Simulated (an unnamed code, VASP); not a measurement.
# CsSnBr3 in two plane-wave programs

Aim: how closely do two programs agree when they are given the same cell, functional and k mesh?

Program: the unnamed code. Level of theory: plane waves, with VASP 6.6.1 beside it; G0W0 gap at PBE. Results are calculated unless marked as measured.

### 1. The starting structure

The structure is cubic, space group Pm-3m (No. 221). The conventional cell has a = 5.839 Å, b = 5.839 Å, c = 5.839 Å, α = 90.00°, β = 90.00°, γ = 90.00°. Nearest to Cs lie 12 Br at 4.13 Å. Sn has 6 Br at 2.92 Å nearest. Br has 2 Sn at 2.92 Å and 4 Cs at 4.13 Å nearest. Farther neighbours and most contacts between anions are not listed.

### 2. The unnamed code: G0W0 gap, PBE

The unnamed code runs on its default PAW (the set named soft_2) files.

Quasiparticle shifts depend on high empty states and on the cores, so they are the hardest test of two PAW sets.

The input, input.yaml:

```yaml
crystal:
  lattice:
    - [5.83900561, 0.0, 0.0]
    - [0.0, 5.83900561, 0.0]
    - [0.0, 0.0, 5.83900561]
  atoms:
    - { symbol: Cs, position: [0.0, 0.0, 0.0] }
    - { symbol: Sn, position: [0.5, 0.5, 0.5] }
    - { symbol: Br, position: [0.5, 0.0, 0.5] }
    - { symbol: Br, position: [0.5, 0.5, 0.0] }
    - { symbol: Br, position: [0.0, 0.5, 0.5] }
hamiltonian:
  xc: pbe
  pseudopotentials: { kind: paw }
kpoints:
  mp_grid: { grid: [4, 4, 4] }
scf:
  occupations: { method: fixed }
gw:
  n_empty_bands: 434
  ecut_chi: 100.0
  qp_bands: [v2, c2]
  qp_kpoints: band_edges
  screening: { model: contour_deformation }
```

The run is started by

```console
$ dft run input.yaml --threads 4 --pin off --max-ram 9216MiB --backend cpu --events-out ev --progress --plain --runs-dir out
```

Numbers of over 12 decimals in the logs are rounded to 6 here.

The log of the run:

```text
Engine: dft, aarch64-unknown-linux-gnu
Pseudopotentials: kind: paw
Pseudopotential: Cs, paw, valence charge 9, recommended cutoff 420 eV (normal), Cs.paw
Pseudopotential: Sn, paw, valence charge 14, recommended cutoff 420 eV (normal), Sn.paw
Pseudopotential: Br, paw, valence charge 7, recommended cutoff 420 eV (normal), Br.paw
Functional definition: PBE
  parameter kappa = 0.804
  parameter beta = 0.066725
  exchange = pbe_x(kappa = kappa, mu = beta*pi^2/3)
  correlation = pbe_c(beta = beta)
Crystal: 5 atoms, lattice volume = 199.075 Å³
Basis set: ecut = 420 eV, 3887 PW (Γ)
Bands: 27, of which v1, the nominal top of the filled ones, is band 22 counted from 1 (21 counted from 0)
Symmetry: 48 space group operations
Space group: Pm-3m (ITA 221), of the structure as read, at distance tolerance 5.8e-5 Å
k-points: 10 of 64
Non-local potential: Cs, projectors of the file, l = 0: 3, l = 1: 2, l = 2: 2, l = 3: 2
Non-local potential: Sn, projectors of the file, l = 0: 2, l = 1: 2, l = 2: 2, l = 3: 2
Non-local potential: Br, projectors of the file, l = 0: 2, l = 1: 2, l = 2: 2
PAW form: soft (Blöchl's): semilocal exchange-correlation on the pseudo side does not see the compensation charge
PAW one-centre angular grid: Cs, 194 points (default); XC on 64 Gauss nodes
PAW one-centre angular grid: Sn, 590 points (default); XC on 64 Gauss nodes
PAW one-centre angular grid: Br, 110 points (default); XC on 64 Gauss nodes
Initial density: superposition of atomic densities (neutral atoms: chi_scale 0, normalization atom), corrected by the library's trained network
Initial wavefunctions: pseudopotential atomic-orbital guess
Functional: x = pbe(κ = 0.804, μ = 0.219515), c = pbe(β = 0.066725)
SCF iter   1: F=—  HF=-20050.677242 eV  |F-HF|=—  |Δ(HF+E_count)|=         —  Δρ=1.32e-3  dr2=8.41e-3  ethr=1.77e-3  ⟨swp⟩=5.4  Hψ=1137  notcnv=0  defer=25
preconditioner: auto → Resta (q_TF=auto, 2.121 Å⁻¹)  ε∞=3.7  [insulator: Δε(μ)=0.518 eV  Ē_g=8.236 eV  n_scr=26 (ndim 8)  ℏωp=13.4 eV  f_vac=0.047  ε∞_Penn≈3.7]
SCF iter   2: F=—  HF=-20050.676446 eV  |F-HF|=—  |Δ(HF+E_count)|=   7.96e-4  Δρ=6.87e-4  dr2=2.38e-3  ethr=1.91e-5  ⟨swp⟩=2.8  Hψ=515  notcnv=0  defer=28
SCF iter   3: F=—  HF=-20050.675830 eV  |F-HF|=—  |Δ(HF+E_count)|=   6.15e-4  Δρ=1.57e-4  dr2=1.68e-4  ethr=5.41e-6  ⟨swp⟩=3.2  Hψ=433  notcnv=0  defer=28
SCF iter   4: F=—  HF=-20050.675790 eV  |F-HF|=—  |Δ(HF+E_count)|=   4.00e-5  Δρ=6.52e-5  dr2=2.46e-5  ethr=3.83e-7  ⟨swp⟩=2.5  Hψ=435  notcnv=0  defer=28
SCF iter   5: F=—  HF=-20050.675788 eV  |F-HF|=—  |Δ(HF+E_count)|=   2.23e-6  Δρ=2.08e-5  dr2=1.87e-6  ethr=5.59e-8  ⟨swp⟩=2.0  Hψ=385  notcnv=0  defer=20
SCF iter   6: F=-20050.675788 eV  HF=-20050.675788 eV  |F-HF|=5.23e-8  |Δ(HF+E_count)|=   2.66e-7  Δρ=5.63e-6  dr2=7.15e-8  ethr=2.27e-10  ⟨swp⟩=10.5  Hψ=1481  notcnv=0
SCF 1 converged in 6 iterations: F = -20050.675788 eV  dr2 = 7.15e-8
  greatest PAW one-centre occupation: 0.993 electrons in one spin orbital (limit 2), on the Sn atom at site 1 (counted from 0), in its partial waves of l = 2
NSCF: frozen V_eff on 10 k-points
G₀W₀ screening: q 1/10
G₀W₀ screening: q 2/10 (q-point 4)
G₀W₀ screening: q 3/10 (q-point 5)
G₀W₀ screening: q 4/10 (q-point 8)
G₀W₀ screening: q 5/10 (q-point 7)
G₀W₀ screening: q 6/10 (q-point 2)
G₀W₀ screening: q 7/10 (q-point 9)
G₀W₀ screening: q 8/10 (q-point 3)
G₀W₀ screening: q 9/10 (q-point 6)
G₀W₀ screening: q 10/10
G₀W₀ self-energy: k 1/3
G₀W₀ self-energy: k 2/3
G₀W₀ self-energy: k 3/3
SCF converged after 6 iterations
Free energy (F): -20050.675788 eV
Harris-Foulkes:  -20050.675788 eV  (|F-HF|=5.23e-8)
Internal energy: -20050.675788 eV  (E = F + TS)
E sigma→0 (E₀):  -20050.675788 eV
Fermi energy:    4.542388 eV
--- Per-component energies (eV) ---
  E_band       = -288.740303
  E_kinetic    = 726.631289
  E_local      = -2535.018051  (includes V_loc(G=0)·N_el)
  E_nonlocal   = 207.864140
  E_hartree    = 1124.242454
  E_xc         = -1351.479968
  E_vxc        = -533.913711  (∫ρ·V_xc dr)
  E_paw        = -15938.105875  (= ΣΔE_a)
  E_vpaw       = -402.792370  (= ΣTr[D̂ρ^β])
  E_aug_tail   = -0.000002  (compensation charges beyond the density's cutoff)
  E_ewald      = -2284.809775
  E_smearing   = -0.000000  (= −TS)
  E_closure    = -0.000000  (closes the sum)
  Σ components = -20050.675788   (vs F -20050.675788, Δ=0.00e0)
--- Band table (eV; the first three rows and the last of 10) ---
  k-point 0: bands = [... 18 lower, 1.5416, 1.6728, 1.6728, 1.6728, 6.7875, 7.8283, 7.8283, 8.4760, ... 1 higher]
  k-point 1: bands = [... 18 lower, 1.4730, 1.6066, 1.6066, 1.7785, 7.3586, 7.7612, 8.2160, 8.2813, ... 1 higher]
  k-point 2: bands = [... 18 lower, 1.4077, 1.5559, 1.5559, 2.5530, 6.0225, 8.2220, 8.8563, 8.8702, ... 1 higher]
  k-point 9: bands = [... 18 lower, 2.0391, 2.0391, 2.0391, 4.5424, 5.0391, 5.0391, 5.0391, 8.2729, ... 1 higher]
--- G₀W₀: contour deformation, 7 samples at zero and on the imaginary axis and 2 off it, 64 q-points, 434 empty bands' worth ---
  eigenvalues of the whole cell's RPA ε∞ on this k-mesh (on a slab, of 1 + 4πα/V) = 23.6076, 23.6076, 23.6076; static W/v taken at q = 0 is 0.042359
  gw.qp_kpoints: band_edges: 3 of 10 stored k-points solved, in 1 pass; an edge of the gap read off the rows below is read off those points alone
    valence top: of the k-points left out ik 5 came nearest to being solved in a further pass, in band 22 (counted from 1, as in the quasiparticle table): it holds the edge there only if its correction is more favourable than any solved in that band by at least 0.971 eV; those differ by 0.567 eV
    conduction bottom: of the k-points left out ik 7 came nearest to being solved in a further pass, in band 23 (counted from 1, as in the quasiparticle table): it holds the edge there only if its correction is more favourable than any solved in that band by at least 0.439 eV; those differ by 0.092 eV
    ik  band        ε_KS         Σx   Σc(E_QP)       V_xc       Z   E_QP_lin       E_QP  E_QP is
     0    21      1.6728   -19.2704     2.9348   -15.4665  0.6859     0.7867     0.8037  root
     0    22      1.6728   -19.2704     2.9348   -15.4665  0.6859     0.7867     0.8037  root
     0    23      6.7875    -3.7507    -3.4084    -7.2727  0.7636     6.9022     6.9011  root
     0    24      7.8283    -3.4328    -3.4219    -7.0846  0.7623     8.0640     8.0581  root
     8    21      2.0329   -19.5747     2.8956   -15.7869  0.6908     1.1288     1.1407  root
     8    22      3.7503   -17.6078     0.7600   -16.4859  0.7151     3.3687     3.3884  root
     8    23      5.3093    -8.4236    -3.4205   -12.0493  0.7249     5.5188     5.5143  root
     8    24      5.3093    -8.4236    -3.4205   -12.0493  0.7249     5.5188     5.5143  root
     9    21      2.0391   -19.5939     2.8937   -15.8084  0.6909     1.1356     1.1473  root
     9    22      4.5424   -18.0605     0.4314   -17.3269  0.7205     4.2290     4.2402  root
     9    23      5.0391    -7.9728    -3.3881   -11.5508  0.7287     5.2325     5.2289  root
     9    24      5.0391    -7.9728    -3.3881   -11.5508  0.7287     5.2325     5.2289  root
```

Wall time 2 min (4 threads of Arm Neoverse V2, shared host); peak memory 2 GiB.

(Part 1 of 2 ends here.)

[Lines on the potential files, build, host, timing and source positions are cut from VASP's logs without a mark.]

[Logs are printed without paths, hosts, clocks, repeated set-up lines and the standing remarks that a program may print on its own settings, such as how far it seeks lower states.]

[Hosts, paths, dates, database ids (printed as entryN), source tags and the programs' standing remarks are cut or masked in the printed files.]
